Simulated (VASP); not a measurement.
# LiHf4Si4O16 (a cell with a defect) in VASP: further runs

The runs below take LiHf4Si4O16 (a cell with a defect) through single point, relaxation of the atoms, with PBE.

All numbers are computed with VASP 6.6.1; they aren't measurements. Logs are shortened: lines on timing, memory, paths and dates and some standing lists are left out, and cuts for length are marked.

## (1) The cell of the first run

The cell holds a defect, 25 atoms: a = 6.647 Å, b = 6.647 Å, c = 6.015 Å, α = 90.00°, β = 90.00°, γ = 90.00°.

## (2) Single point, PBE

Contents of INCAR:

```
SYSTEM = LiHf4Si4O16
PREC = Accurate
ENCUT = 520
EDIFF = 1E-7
ISMEAR = -1
SIGMA = 0.01
LREAL = Auto
LASPH = .TRUE.
NELM = 80
ALGO = Normal
ISIF = 2
LWAVE = .FALSE.
LCHARG = .FALSE.
GGA = PE
NELECT = 154.0
NBANDS = 96
```

Contents of KPOINTS:

```
Automatic mesh
0
Gamma
  1 1 1
  0.25 0.25 0.25
```

Contents of POSCAR:

```
LiHf4Si4O16
1.0
    6.6465279200      0.0000000000      0.0000000000
    0.0000000000      6.6465279200      0.0000000000
    0.0000000000      0.0000000000      6.0147349600
Hf Si O Li
4 4 16 1
Direct
   -0.0009436506      0.0005372730     -0.0010432712
    0.4848867016      0.5147546270      0.4988720234
    0.0031417908      0.5023577784      0.2410202627
    0.4971779311     -0.0035905965      0.7568532995
   -0.0031938480      0.5019330454      0.7493419128
    0.4977446931      0.0028816549      0.2485118646
    0.0129854265     -0.0134391973      0.4989322090
    0.5023579289      0.4972454851     -0.0011042881
    0.0074044675      0.8113643793      0.3127160237
    0.5023627434      0.3156386350      0.8143211684
    0.1785095939      0.5031757995      0.5659622615
    0.6836814732      0.0003162553      0.0687358633
    0.3134350784      0.0049030111      0.0697852861
    0.8111812761      0.4971729661      0.5678951812
   -0.0032893866      0.1805417828      0.3261540223
    0.4990571077      0.6842280744      0.8198424424
    0.3153620996      0.5003573354      0.1779463280
    0.8190458335      0.0026156514      0.6717815543
   -0.0051031156      0.6861787169      0.9281135473
    0.5026943451      0.1884734428      0.4299529434
   -0.0008566879      0.3159172767      0.9290397727
    0.4962941614      0.8211530991      0.4318567680
    0.1882155638     -0.0076716747      0.6851207954
    0.6839701954      0.4975092319      0.1834504774
    0.7658544523      0.2338136571      0.4994815266
```

Potentials or basis: VASP PAW PBE potentials, release 64 (Hf_pv, Si, O, Li_sv).

The run is started by

```sh
$ cat potpaw_PBE.64/Hf_pv/POTCAR potpaw_PBE.64/Si/POTCAR potpaw_PBE.64/O/POTCAR potpaw_PBE.64/Li_sv/POTCAR > POTCAR
$ mpirun -np 1 vasp_std > vasp.out
```

OUTCAR:

```text
SYSTEM = LiHf4Si4O16
   PREC = Accurate
   ENCUT = 520
   EDIFF = 1E-7
   ISMEAR = -1
   LREAL = Auto
   LASPH = .TRUE.
   NELM = 80
   ISIF = 2
   GGA = PE
   NELECT = 154.0

 ion  position               nearest neighbor table
   1  0.999  0.001  0.999-  19 2.13  13 2.13  12 2.14  21 2.14   9 2.27  23 2.27  18 2.30  15 2.30
                             7 3.01   7 3.01   4 3.62   3 3.62   3 3.64   4 3.64
   2  0.485  0.515  0.499-  11 2.08  22 2.08  20 2.21  14 2.21  16 2.24  17 2.24  24 2.32  10 2.32
                            25 2.64   8 3.01   8 3.01   4 3.56   3 3.56   3 3.78   4 3.78
   3  0.003  0.502  0.241-   9 2.10  17 2.11  24 2.15  15 2.20  19 2.24  21 2.25  11 2.28  14 2.34
                            25 2.84   5 2.96   5 3.06   2 3.56   1 3.62   1 3.64   2 3.78
   4  0.497  0.996  0.757-  23 2.10  16 2.11  10 2.15  18 2.20  13 2.24  12 2.25  22 2.28  20 2.34
                            25 2.84   6 2.96   6 3.06   2 3.56   1 3.62   1 3.64   2 3.78
   5  0.997  0.502  0.749-  19 1.63  11 1.64  21 1.64  14 1.65  25 2.79   3 2.96   3 3.06
   6  0.498  0.003  0.249-  13 1.63  22 1.64  12 1.64  20 1.65  25 2.79   4 2.96   4 3.06
   7  0.013  0.987  0.499-   9 1.62  23 1.62  18 1.66  15 1.66  25 2.32   1 3.01   1 3.01
   8  0.502  0.497  0.999-  24 1.64  10 1.64  16 1.64  17 1.64   2 3.01   2 3.01
   9  0.007  0.811  0.313-   7 1.62   3 2.10   1 2.27
  10  0.502  0.316  0.814-   8 1.64   4 2.15   2 2.32
  11  0.179  0.503  0.566-   5 1.64   2 2.08   3 2.28
  12  0.684  0.000  0.069-   6 1.64   1 2.14   4 2.25
  13  0.313  0.005  0.070-   6 1.63   1 2.13   4 2.24
  14  0.811  0.497  0.568-   5 1.65  25 1.82   2 2.21   3 2.34
  15  0.997  0.181  0.326-   7 1.66  25 1.89   3 2.20   1 2.30
  16  0.499  0.684  0.820-   8 1.64   4 2.11   2 2.24
  17  0.315  0.500  0.178-   8 1.64   3 2.11   2 2.24
  18  0.819  0.003  0.672-   7 1.66  25 1.89   4 2.20   1 2.30
  19  0.995  0.686  0.928-   5 1.63   1 2.13   3 2.24
  20  0.503  0.188  0.430-   6 1.65  25 1.82   2 2.21   4 2.34
  21  0.999  0.316  0.929-   5 1.64   1 2.14   3 2.25
  22  0.496  0.821  0.432-   6 1.64   2 2.08   4 2.28
  23  0.188  0.992  0.685-   7 1.62   4 2.10   1 2.27
  24  0.684  0.498  0.183-   8 1.64   3 2.15   2 2.32
  25  0.766  0.234  0.499-  14 1.82  20 1.82  18 1.89  15 1.89   7 2.32   2 2.64   5 2.79   6 2.79
                             4 2.84   3 2.84

  LATTYP: Found a simple tetragonal cell.
 ALAT       =     6.6465279200
 C/A-ratio  =     0.9049439094

  Lattice vectors:

 A1 = (   6.6465279200,   0.0000000000,   0.0000000000)
 A2 = (   0.0000000000,   6.6465279200,   0.0000000000)
 A3 = (   0.0000000000,   0.0000000000,   6.0147349600)

Analysis of symmetry for initial positions (statically):
=====================================================================
 Subroutine PRICEL returns:
 Original cell was already a primitive cell.

 Routine SETGRP: Setting up the symmetry group for a
 simple tetragonal supercell.

 Subroutine GETGRP returns: Found  1 space group operations
 (whereof  1 operations were pure point group operations)
 out of a pool of 16 trial point group operations.

The static configuration has the point symmetry C_1 .

Analysis of symmetry for dynamics (positions and initial velocities):
=====================================================================
 Subroutine PRICEL returns:
 Original cell was already a primitive cell.

 Routine SETGRP: Setting up the symmetry group for a
 simple tetragonal supercell.

 Subroutine GETGRP returns: Found  1 space group operations
 (whereof  1 operations were pure point group operations)
 out of a pool of 16 trial point group operations.

The dynamic configuration has the point symmetry C_1 .

 Subroutine INISYM returns: Found  1 space group operations
 (whereof  1 operations are pure point group operations),
 and found     1 'primitive' translations

----------------------------------------------------------------------------------------

                                     Primitive cell

  volume of cell :     265.7089

  direct lattice vectors                    reciprocal lattice vectors
     6.646527920  0.000000000  0.000000000     0.150454495  0.000000000  0.000000000
     0.000000000  6.646527920  0.000000000     0.000000000  0.150454495  0.000000000
     0.000000000  0.000000000  6.014734960     0.000000000  0.000000000  0.166258365

  length of vectors
     6.646527920  6.646527920  6.014734960     0.150454495  0.150454495  0.166258365

  position of ions in fractional coordinates (direct lattice)
     0.999056349  0.000537273  0.998956729
     0.484886702  0.514754627  0.498872023
     0.003141791  0.502357778  0.241020263
     0.497177931  0.996409404  0.756853300
     0.996806152  0.501933045  0.749341913
     0.497744693  0.002881655  0.248511865
[... 17 lines left out ...]
     0.683970195  0.497509232  0.183450477
     0.765854452  0.233813657  0.499481527

  ion indices of the primitive-cell ions
   primitive index   ion index
                 1           1
                 2           2
                 3           3
                 4           4
                 5           5
                 6           6
[... 17 lines left out ...]
                24          24
                25          25

----------------------------------------------------------------------------------------

 KPOINTS: Automatic mesh

Automatic generation of k-mesh.
 Grid dimensions read from file:
 generate k-points for:    1    1    1

 Generating k-lattice:

  Cartesian coordinates                     Fractional coordinates (reciprocal lattice)
     0.150454495  0.000000000  0.000000000     1.000000000  0.000000000  0.000000000
     0.000000000  0.150454495  0.000000000     0.000000000  1.000000000  0.000000000
     0.000000000  0.000000000  0.166258365     0.000000000  0.000000000  1.000000000

  Length of vectors
     0.150454495  0.150454495  0.166258365

  Shift w.r.t. Gamma in fractional coordinates (k-lattice)
     0.250000000  0.250000000  0.250000000

 Subroutine IBZKPT returns following result:
 ===========================================

 Found      4 irreducible k-points:

 Following reciprocal coordinates:
            Coordinates               Weight
  0.250000  0.250000  0.250000      2.000000
 -0.250000  0.250000  0.250000      2.000000
 -0.250000 -0.250000  0.250000      2.000000
  0.250000 -0.250000  0.250000      2.000000
   k-points           NKPTS =      4   k-points in BZ     NKDIM =      4   number of bands    NBANDS=     96
   number of dos      NEDOS =    301   number of ions     NIONS =     25
   total plane-waves  NPLWV = 120000
   dimension x,y,z NGX =    50 NGY =   50 NGZ =   48
   dimension x,y,z NGXF=   100 NGYF=  100 NGZF=   96
   ions per type =               4   4  16   1
   NGX,Y,Z   is equivalent  to a cutoff of  12.51, 12.51, 13.27 a.u.
   NGXF,Y,Z  is equivalent  to a cutoff of  25.01, 25.01, 26.53 a.u.
 SYSTEM =  LiHf4Si4O16
   PREC   = accura    normal or accurate (medium, high low for compatibility)
   ISTART =      0    job   : 0-new  1-cont  2-samecut
   ICHARG =      2    charge: 1-file 2-atom 10-const
   ISPIN  =      1    spin polarized calculation?
   LNONCOLLINEAR =      F non collinear calculations
   LSORBIT =      F    spin-orbit coupling
   LASPH  =      T    aspherical Exc in radial PAW
   ENCUT  =  520.0 eV  38.22 Ry    6.18 a.u.  12.36 12.36 11.18*2*pi/ulx,y,z
   NELM   =     80;   NELMIN=  2; NELMDL= -5     # of ELM steps
   EDIFF  = 0.1E-06   stopping-criterion for ELM
   LREAL  =      T    real-space projection
   EDIFFG = 0.1E-05   stopping-criterion for IOM
   NSW    =      0    number of steps for IOM
   IBRION =     -1    ionic relax: 0-MD 1-quasi-New 2-CG
   NFREE  =      0    steps in history (QN), initial steepest desc. (CG)
   ISIF   =      2    stress and relaxation
   ISYM   =      2    0-nonsym 1-usesym 2-fastsym
   POTIM  = 0.5000    time-step for ionic-motion
   TEBEG  =    0.0;   TEEND  =   0.0 temperature during run
   PSTRESS=    0.0 pullay stress
   NELECT =     154.0000    total number of electrons
   NUPDOWN=      -1.0000    fix difference up-down
   EMIN   =  10.00;   EMAX   =-10.00  energy-range for DOS
   EFERMI =   0.00;   METHOD = LEGACY
   ISMEAR =    -1;   SIGMA  =   0.01  broadening in eV -4-tet -1-fermi 0-gaus
   EFERMI_NEDOS =   21; number of points for ismear=-14 and -15
   IALGO  =     38    algorithm
   IMIX   =      4    mixing-type and parameters
     AMIX     =   0.40;   BMIX     =  1.00
     AMIX_MAG =   1.60;   BMIX_MAG =  1.00
  volume/ion in A,a.u.               =      10.63        71.72
  Fermi-wavevector in a.u.,A,eV,Ry     =   1.364938  2.579359 25.348423  1.863057
  Thomas-Fermi vector in A             =   2.491210
   LORBIT       =      0    0 simple, 1 ext, 2 COOP (PROOUT), +10 PAW based schemes
   GGA     = PE    functional components
   LHFCALC =     F    Hartree Fock is set to
   AEXX    =    0.0000 exact exchange contribution
   IVDW    =     0    specifies the selected vdW correction
   LEPSILON=     F    determine dielectric tensor
   LRPA    =     F    only Hartree local field effects (RPA)
 non-spin polarized calculation
  energy-cutoff  :      520.00
  volume of cell :      265.71
 maximum number of plane-waves:      7149
 NGX is ok and might be reduce to    50
   NGX = 25   NGY = 25   NGZ = 23

 number of electron     154.0000013 magnetization

 Free energy of the ion-electron system (eV)
  ---------------------------------------------------
  ext. energy  EPLUGINS =         0.00000000
  ---------------------------------------------------
  free energy    TOTEN  =      -225.95576290 eV

  energy without entropy =     -225.95576290  energy(sigma->0) =     -225.95576290

 E-fermi :   3.2961     XC(G=0): -10.9966

 val. band max:        3.0201801259   @ k =   0.2500   0.2500   0.2500
 cond. band min:       8.6539741280   @ k =   0.2500   0.2500   0.2500
 fundamental gap:      5.6337940021
 Fermi energy:         3.2961289432

 k-point     1 :       0.2500    0.2500    0.2500
  band No.  band energies     occupation
      1     -39.3911      2.00000
      2     -26.1692      2.00000
      3     -26.1449      2.00000
      4     -26.1211      2.00000
      5     -26.1183      2.00000
      6     -26.0838      2.00000
[... 357 lines left out ...]
     88      10.2203      0.00000
     89      10.3647      0.00000
 [bands above 89 left out]

------------------------ aborting loop because EDIFF is reached ----------------------------------------

  FORCE on cell =-STRESS in cart. coord.  units (eV):
  Direction    XX          YY          ZZ          XY          YZ          ZX
  --------------------------------------------------------------------------------------
  -------------------------------------------------------------------------------------
  Total       -5.7628889     -5.7468054     -8.6057060     -0.5765894      0.3724487      0.3694607
  in kB      -34.7491884    -34.6522082    -51.8908666     -3.4767309      2.2457993      2.2277817
  external PRESSURE =     -40.4307544 kB  Pullay stress =       0.0000000 kB

 VOLUME and BASIS-vectors are now :
 -----------------------------------------------------------------------------
  energy-cutoff  :      520.00
  volume of cell :      265.71
      direct lattice vectors                 reciprocal lattice vectors
     6.646527920  0.000000000  0.000000000     0.150454495  0.000000000  0.000000000
     0.000000000  6.646527920  0.000000000     0.000000000  0.150454495  0.000000000
     0.000000000  0.000000000  6.014734960     0.000000000  0.000000000  0.166258365

 POSITION                                       TOTAL-FORCE (eV/Angst)
 -----------------------------------------------------------------------------------
      6.64026      0.00357      6.00846         0.054302     -0.055553     -0.001733
      3.22281      3.42133      3.00058         0.023285     -0.023427     -0.000284
      0.02088      3.33893      1.44967        -0.042690      0.092951     -0.016787
      3.30451      6.62266      4.55227        -0.092316      0.042950      0.016260
      6.62530      3.33611      4.50709        -0.013407      0.029041      0.000528
      3.30827      0.01915      1.49473        -0.031090      0.011591     -0.003984
[... 17 lines left out ...]
      4.54603      3.30671      1.10341         0.147233      0.010156      0.107143
      5.09027      1.55405      3.00425         0.004717      0.004231     -0.000854
 -----------------------------------------------------------------------------------
    total drift:                                0.005890      0.003306     -0.000793

  FREE ENERGIE OF THE ION-ELECTRON SYSTEM (eV)
  ---------------------------------------------------
  free  energy   TOTEN  =      -225.9557629011 eV

  energy  without entropy=     -225.9557629011  energy(sigma->0) =     -225.95576290
```

Run time: 3.3 min. Hardware: 1 thread of AMD EPYC 7R43 (Zen 3), shared host; peak memory 0.34 GiB.

Results:

```yaml
Free_energy: -225.9558 eV
Largest_force: 0.203 eV/Å
```

Forces in eV/Å, atoms in the order of the input:
```
Hf   0.054 -0.056 -0.002
Hf   0.023 -0.023  0.000
Hf  -0.043  0.093 -0.017
Hf  -0.092  0.043  0.016
Si  -0.013  0.029  0.001
Si  -0.031  0.012 -0.004
Si   0.027 -0.026  0.000
Si   0.016 -0.016 -0.001
O   -0.017 -0.156 -0.125
O   -0.011 -0.148 -0.105
O    0.136  0.001 -0.148
O    0.130 -0.008 -0.140
O   -0.148 -0.020 -0.136
O   -0.102  0.018 -0.094
O    0.013  0.112 -0.143
O   -0.020  0.127 -0.147
O   -0.123  0.020  0.148
O   -0.112 -0.014  0.144
O    0.021  0.146  0.133
O   -0.021  0.104  0.093
O    0.008 -0.129  0.144
O    0.000 -0.139  0.148
O    0.153  0.017  0.128
O    0.147  0.010  0.107
Li   0.005  0.004 -0.001
```

Levels at points of the mesh, in eV from the Fermi level:
| k point | band 73 | band 74 | band 75 | band 76 | band 77 | band 78 | band 79 | band 80 | band 81 | band 82 |
| --- | --- | --- | --- | --- | --- | --- | --- | --- | --- | --- |
| (0.25, 0.25, 0.25) | -0.73 | -0.66 | -0.58 | -0.55 | -0.28 | 5.36 | 5.53 | 5.58 | 5.67 | 6.11 |

Caveat: the k points lie up to 1.04 Å⁻¹ apart; the cell carries a net charge on a neutralising background, which shifts energy and pressure; the cell is charged against a uniform background, so pressure and absolute levels hang on convention; the cutoff is under 1.25 times the usual one of these potentials, so pressure, stress and relaxed cells hold a basis-set (Pulay) error; spin-orbit coupling is left out, which moves the levels of the heavy elements.

(Part 1 of 2 ends here.)
